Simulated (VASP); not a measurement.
# KMgH3 (Cmmm) in VASP: further runs

The runs below take KMgH3 through single point, with r2SCAN.

Program: VASP 6.6.1. These are calculated values, not measurements. Logs are shortened: lines on timing, memory, paths and dates and some standing lists are left out, and cuts for length are marked.

## (1) The cell of the first run

Symmetry: Cmmm, No. 65, orthorhombic system. The conventional cell has a = 5.408 Å, b = 5.977 Å, c = 4.025 Å, α = 90.00°, β = 90.00°, γ = 90.00°. K (site symmetry mmm) has 12 H at 2.70 to 2.99 Å and 8 Mg at 3.37 to 3.60 Å within 3.7 Å. Mg (site symmetry mmm) has 6 H at 2.01 to 2.02 Å within 2.7 Å. Within 3.0 Å of H (site symmetry 2/m) lie 2 Mg at 2.02 Å and 8 H at 2.70 to 2.99 Å and 4 K at 2.85 Å. Within 3.0 Å of H (site symmetry mmm) lie 2 Mg at 2.01 Å and 4 K at 2.70 to 2.99 Å and 8 H at 2.85 Å.

## (2) Single point, r2SCAN (strain -0.1000 x Voigt [0, 0, 0, 0, 0, 1])

The input, POSCAR:

```
KMgH3
1.0
    4.0250000000     -0.2012500000      0.0000000000
   -0.2012500000      4.0250000000      0.0000000000
    0.0000000000      0.0000000000      4.0250000000
K Mg H
1 1 3
Direct
    0.0000000000      0.0000000000      0.0000000000
    0.5000000000      0.5000000000      0.5000000000
    0.0000000000      0.5000000000      0.5000000000
    0.5000000000      0.0000000000      0.5000000000
    0.5000000000      0.5000000000      0.0000000000
```

The input, INCAR.step1:

```
SYSTEM = KMgH3
PREC = Accurate
ENCUT = 660
ISMEAR = 0
SIGMA = 0.05
LREAL = .FALSE.
LASPH = .TRUE.
NELM = 120
NBANDS = 15
GGA = PE
ALGO = Normal
EDIFF = 1E-5
LWAVE = .TRUE.
LCHARG = .FALSE.
GGA_COMPAT = .FALSE.
```

The input, INCAR.step2:

```
SYSTEM = KMgH3
PREC = Accurate
ENCUT = 660
EDIFF = 1E-6
ISMEAR = 0
SIGMA = 0.05
LREAL = .FALSE.
LASPH = .TRUE.
NELM = 120
ALGO = Normal
ISIF = 2
LWAVE = .FALSE.
LCHARG = .FALSE.
METAGGA = R2SCAN
LMIXTAU = .TRUE.
NBANDS = 15
ISTART = 1
GGA_COMPAT = .FALSE.
```

The input, KPOINTS:

```
regular mesh
0
G
  6 6 6
  0 0 0
```

Potentials or basis: VASP PAW PBE potentials, release 64 (K_sv, Mg, H).

Command:

```sh
> cat potpaw_PBE.64/K_sv/POTCAR potpaw_PBE.64/Mg/POTCAR potpaw_PBE.64/H/POTCAR > POTCAR
> cp INCAR.step1 INCAR
> mpirun -np 1 vasp_std > vasp.out
> cp INCAR.step2 INCAR
> mpirun -np 1 vasp_std > vasp.out
```

OUTCAR:

```text
SYSTEM = KMgH3
   PREC = Accurate
   ENCUT = 660
   EDIFF = 1E-6
   ISMEAR = 0
   LREAL = .FALSE.
   LASPH = .TRUE.
   NELM = 120
   ISIF = 2
   METAGGA = R2SCAN
   ISTART = 1

 ion  position               nearest neighbor table
   1  0.000  0.000  0.000-   2 3.37   2 3.37   2 3.37   2 3.37   2 3.60   2 3.60   2 3.60   2 3.60

   2  0.500  0.500  0.500-   5 2.01   5 2.01   3 2.02   4 2.02   4 2.02   3 2.02   1 3.37   1 3.37
                             1 3.37   1 3.37   1 3.60   1 3.60   1 3.60   1 3.60
   3  0.000  0.500  0.500-   2 2.02   2 2.02
   4  0.500  0.000  0.500-   2 2.02   2 2.02
   5  0.500  0.500  0.000-   2 2.01   2 2.01

  LATTYP: Found a base centered orthorhombic cell.
 ALAT       =     5.4075991091
 B/A-ratio  =     1.1052631579
 C/A-ratio  =     0.7443229276

  Lattice vectors:

 A1 = (   4.0250000000,  -0.2012500000,   0.0000000000)
 A2 = (  -0.2012500000,   4.0250000000,   0.0000000000)
 A3 = (   0.0000000000,   0.0000000000,   4.0250000000)

Analysis of symmetry for initial positions (statically):
=====================================================================
 Subroutine PRICEL returns:
 Original cell was already a primitive cell.

 Routine SETGRP: Setting up the symmetry group for a
 base centered orthorhombic supercell.

 Subroutine GETGRP returns: Found  8 space group operations
 (whereof  8 operations were pure point group operations)
 out of a pool of  8 trial point group operations.

The static configuration has the point symmetry D_2h.

Analysis of symmetry for dynamics (positions and initial velocities):
=====================================================================
 Subroutine PRICEL returns:
 Original cell was already a primitive cell.

 Routine SETGRP: Setting up the symmetry group for a
 base centered orthorhombic supercell.

 Subroutine GETGRP returns: Found  8 space group operations
 (whereof  8 operations were pure point group operations)
 out of a pool of  8 trial point group operations.

The dynamic configuration has the point symmetry D_2h.

 Subroutine INISYM returns: Found  8 space group operations
 (whereof  8 operations are pure point group operations),
 and found     1 'primitive' translations

----------------------------------------------------------------------------------------

                                     Primitive cell

  volume of cell :      65.0445

  direct lattice vectors                    reciprocal lattice vectors
     4.025000000 -0.201250000  0.000000000     0.249069880  0.012453494  0.000000000
    -0.201250000  4.025000000  0.000000000     0.012453494  0.249069880  0.000000000
     0.000000000  0.000000000  4.025000000     0.000000000  0.000000000  0.248447205

  length of vectors
     4.030028109  4.030028109  4.025000000     0.249381023  0.249381023  0.248447205

  position of ions in fractional coordinates (direct lattice)
     0.000000000  0.000000000  0.000000000
     0.500000000  0.500000000  0.500000000
     0.000000000  0.500000000  0.500000000
     0.500000000  0.000000000  0.500000000
     0.500000000  0.500000000  0.000000000

  ion indices of the primitive-cell ions
   primitive index   ion index
                 1           1
                 2           2
                 3           3
                 4           4
                 5           5

----------------------------------------------------------------------------------------

 KPOINTS: regular mesh

Automatic generation of k-mesh.
 Grid dimensions read from file:
 generate k-points for:    6    6    6

 Generating k-lattice:

  Cartesian coordinates                     Fractional coordinates (reciprocal lattice)
     0.041511647  0.002075582  0.000000000     0.166666667 -0.000000000  0.000000000
     0.002075582  0.041511647  0.000000000    -0.000000000  0.166666667  0.000000000
     0.000000000  0.000000000  0.041407867     0.000000000  0.000000000  0.166666667

  Length of vectors
     0.041563504  0.041563504  0.041407867

  Shift w.r.t. Gamma in fractional coordinates (k-lattice)
     0.000000000  0.000000000  0.000000000

 Subroutine IBZKPT returns following result:
 ===========================================

 Found     52 irreducible k-points:

 Following reciprocal coordinates:
            Coordinates               Weight
  0.000000  0.000000  0.000000      1.000000
  0.166667  0.000000  0.000000      4.000000
  0.333333  0.000000  0.000000      4.000000
  0.500000 -0.000000  0.000000      2.000000
  0.166667  0.166667  0.000000      2.000000
  0.333333  0.166667  0.000000      4.000000
[... 16 lines left out ...]
  0.333333  0.333333  0.166667      4.000000
  0.500000  0.333333  0.166667      8.000000
 [... further k-points ...]
   k-points           NKPTS =     52   k-points in BZ     NKDIM =     52   number of bands    NBANDS=     15
   number of dos      NEDOS =    301   number of ions     NIONS =      5
   total plane-waves  NPLWV =  46656
   dimension x,y,z NGX =    36 NGY =   36 NGZ =   36
   dimension x,y,z NGXF=    72 NGYF=   72 NGZF=   72
   ions per type =               1   1   3
   NGX,Y,Z   is equivalent  to a cutoff of  14.85, 14.85, 14.87 a.u.
   NGXF,Y,Z  is equivalent  to a cutoff of  29.70, 29.70, 29.74 a.u.
 SYSTEM =  KMgH3
   PREC   = accura    normal or accurate (medium, high low for compatibility)
   ISTART =      1    job   : 0-new  1-cont  2-samecut
   ICHARG =      0    charge: 1-file 2-atom 10-const
   ISPIN  =      1    spin polarized calculation?
   LNONCOLLINEAR =      F non collinear calculations
   LSORBIT =      F    spin-orbit coupling
   LASPH  =      T    aspherical Exc in radial PAW
   ENCUT  =  660.0 eV  48.51 Ry    6.96 a.u.   8.44  8.44  8.43*2*pi/ulx,y,z
   NELM   =    120;   NELMIN=  2; NELMDL=  0     # of ELM steps
   EDIFF  = 0.1E-05   stopping-criterion for ELM
   LREAL  =      F    real-space projection
   EDIFFG = 0.1E-04   stopping-criterion for IOM
   NSW    =      0    number of steps for IOM
   IBRION =     -1    ionic relax: 0-MD 1-quasi-New 2-CG
   NFREE  =      0    steps in history (QN), initial steepest desc. (CG)
   ISIF   =      2    stress and relaxation
   ISYM   =      2    0-nonsym 1-usesym 2-fastsym
   POTIM  = 0.5000    time-step for ionic-motion
   TEBEG  =    0.0;   TEEND  =   0.0 temperature during run
   PSTRESS=    0.0 pullay stress
   NELECT =      14.0000    total number of electrons
   NUPDOWN=      -1.0000    fix difference up-down
   EMIN   =  10.00;   EMAX   =-10.00  energy-range for DOS
   EFERMI =   0.00;   METHOD = LEGACY
   ISMEAR =     0;   SIGMA  =   0.05  broadening in eV -4-tet -1-fermi 0-gaus
   EFERMI_NEDOS =   21; number of points for ismear=-14 and -15
   IALGO  =     38    algorithm
   IMIX   =      4    mixing-type and parameters
     AMIX     =   0.40;   BMIX     =  1.00
     AMIX_MAG =   1.60;   BMIX_MAG =  1.00
  volume/ion in A,a.u.               =      13.01        87.79
  Fermi-wavevector in a.u.,A,eV,Ry     =   0.981102  1.854013 13.096429  0.962560
  Thomas-Fermi vector in A             =   2.112083
   LORBIT       =      0    0 simple, 1 ext, 2 COOP (PROOUT), +10 PAW based schemes
   METAGGA = R2SCAN    functional components
   LHFCALC =     F    Hartree Fock is set to
   AEXX    =    0.0000 exact exchange contribution
   IVDW    =     0    specifies the selected vdW correction
   LEPSILON=     F    determine dielectric tensor
   LRPA    =     F    only Hartree local field effects (RPA)
 non-spin polarized calculation
 Gauss-broadening in eV      SIGMA  =   0.05
  energy-cutoff  :      660.00
  volume of cell :       65.04
 maximum number of plane-waves:      2527
 NGX is ok and might be reduce to    36
   NGX = 17   NGY = 17   NGZ = 17

 number of electron      14.0000001 magnetization

 Free energy of the ion-electron system (eV)
  ---------------------------------------------------
  ext. energy  EPLUGINS =         0.00000000
  ---------------------------------------------------
  free energy    TOTEN  =       -22.24189911 eV

  energy without entropy =      -22.24189911  energy(sigma->0) =      -22.24189911

 E-fermi :  -0.2180     XC(G=0):  -8.7120

 val. band max:       -0.4750186072   @ k =   0.0000   0.0000   0.5000
 cond. band min:       2.4942964359   @ k =   0.5000   0.5000   0.5000
 fundamental gap:      2.9693150430
 Fermi energy:        -0.2180096986

 k-point     1 :       0.0000    0.0000    0.0000
  band No.  band energies     occupation
      1     -30.6683      2.00000
      2     -13.3783      2.00000
      3     -13.3654      2.00000
      4     -13.3388      2.00000
      5      -6.0035      2.00000
      6      -1.0089      2.00000
      7      -0.9032      2.00000
      8       5.9357      0.00000
      9       5.9518      0.00000
     10       6.0096      0.00000
     11       7.9405      0.00000
     12       8.3414      0.00000
     13       9.0969      0.00000
     14       9.5487      0.00000
     15       9.5935      0.00000

 k-point     2 :       0.1667    0.0000    0.0000
  band No.  band energies     occupation
      1     -30.6654      2.00000
      2     -13.4256      2.00000
      3     -13.3605      2.00000
      4     -13.3488      2.00000
      5      -5.7359      2.00000
      6      -1.3594      2.00000
      7      -0.8813      2.00000
      8       5.8204      0.00000
      9       5.8257      0.00000
     10       6.1766      0.00000
     11       7.5089      0.00000
     12       8.5340      0.00000
     13       9.2340      0.00000
     14       9.4561      0.00000
     15       9.5495      0.00000
[... 365 lines left out ...]
      3     -13.4754      2.00000
      4     -13.3828      2.00000
      5      -3.9498      2.00000
      6      -2.4506      2.00000
      7      -1.7821      2.00000
      8       4.0032      0.00000
      9       5.8531      0.00000
     10       6.5037      0.00000
     11       7.5645      0.00000
     12       7.9446      0.00000
     13       9.3312      0.00000
     14       9.9909      0.00000
     15      10.8500      0.00000

 k-point    24 :       0.5000    0.3333    0.1667
  band No.  band energies     occupation
      1     -30.6463      2.00000
      2     -13.5365      2.00000
      3     -13.4766      2.00000
      4     -13.3768      2.00000
      5      -3.6531      2.00000
      6      -2.6679      2.00000
      7      -1.8664      2.00000
      8       4.3013      0.00000
      9       5.0596      0.00000
     10       6.3868      0.00000
     11       7.1969      0.00000
     12       8.5217      0.00000
     13       9.3165      0.00000
     14      10.5413      0.00000
     15      11.0274      0.00000

 [... further k-points ...]

------------------------ aborting loop because EDIFF is reached ----------------------------------------

  FORCE on cell =-STRESS in cart. coord.  units (eV):
  Direction    XX          YY          ZZ          XY          YZ          ZX
  --------------------------------------------------------------------------------------
  -------------------------------------------------------------------------------------
  Total       -0.2783192     -0.2783192     -0.3684290      1.6821599      0.0000000      0.0000000
  in kB       -6.8555651     -6.8555651     -9.0751512     41.4349952      0.0000000      0.0000000
  external PRESSURE =      -7.5954271 kB  Pullay stress =       0.0000000 kB

 VOLUME and BASIS-vectors are now :
 -----------------------------------------------------------------------------
  energy-cutoff  :      660.00
  volume of cell :       65.04
      direct lattice vectors                 reciprocal lattice vectors
     4.025000000 -0.201250000  0.000000000     0.249069880  0.012453494  0.000000000
    -0.201250000  4.025000000  0.000000000     0.012453494  0.249069880  0.000000000
     0.000000000  0.000000000  4.025000000     0.000000000  0.000000000  0.248447205

 POSITION                                       TOTAL-FORCE (eV/Angst)
 -----------------------------------------------------------------------------------
      0.00000      0.00000      0.00000        -0.000000      0.000000      0.000000
      1.91188      1.91188      2.01250         0.000000     -0.000000      0.000000
     -0.10063      2.01250      2.01250         0.000000      0.000000      0.000000
      2.01250     -0.10063      2.01250         0.000000      0.000000      0.000000
      1.91188      1.91188      0.00000         0.000000      0.000000      0.000000
 -----------------------------------------------------------------------------------
    total drift:                               -0.000000     -0.000000     -0.000000

  FREE ENERGIE OF THE ION-ELECTRON SYSTEM (eV)
  ---------------------------------------------------
  free  energy   TOTEN  =       -22.2418991074 eV

  energy  without entropy=      -22.2418991074  energy(sigma->0) =      -22.24189911
```

Run time: 2.2 min. Hardware: 1 thread of AMD EPYC 9R45 (Zen 5), shared host; peak memory 0.24 GiB.

Results:

- Free energy: -22.2419 eV
- Pressure: -0.8 GPa
- Band gap on the k mesh: 2.97 eV (least direct gap 4.74 eV)

Levels at points of the mesh, in eV from the valence-band top:
| k point | band 3 | band 4 | band 5 | band 6 | band 7 | band 8 | band 9 | band 10 | band 11 | band 12 |
| --- | --- | --- | --- | --- | --- | --- | --- | --- | --- | --- |
| (0.00, 0.00, 0.00) | -12.89 | -12.86 | -5.53 | -0.53 | -0.43 | 6.41 | 6.43 | 6.48 | 8.42 | 8.82 |
| (0.50, 0.00, 0.00) | -12.87 | -12.87 | -3.84 | -2.75 | -0.07 | 5.72 | 5.96 | 6.72 | 8.30 | 9.23 |
| (0.50, 0.50, 0.00) | -13.06 | -12.85 | -2.91 | -2.31 | -1.60 | 4.15 | 6.89 | 7.44 | 7.67 | 8.65 |
| (0.00, 0.00, 0.50) | -12.88 | -12.85 | -3.87 | -2.78 | 0.00 | 5.75 | 6.30 | 6.52 | 7.98 | 9.52 |
| (0.50, 0.00, 0.50) | -13.06 | -12.85 | -2.87 | -1.97 | -1.97 | 4.21 | 6.38 | 7.58 | 8.11 | 8.36 |
| (0.50, 0.50, 0.50) | -13.01 | -13.01 | -2.44 | -2.16 | -1.77 | 2.97 | 5.83 | 6.33 | 6.80 | 10.72 |

Caveat: the cell differs from its parent crystal (strain -0.1000 x Voigt [0, 0, 0, 0, 0, 1]); the PAW data sets were made with another functional, which shifts forces and pressure a little. A k mesh can miss the band edges.

[end of part 1 of 2]
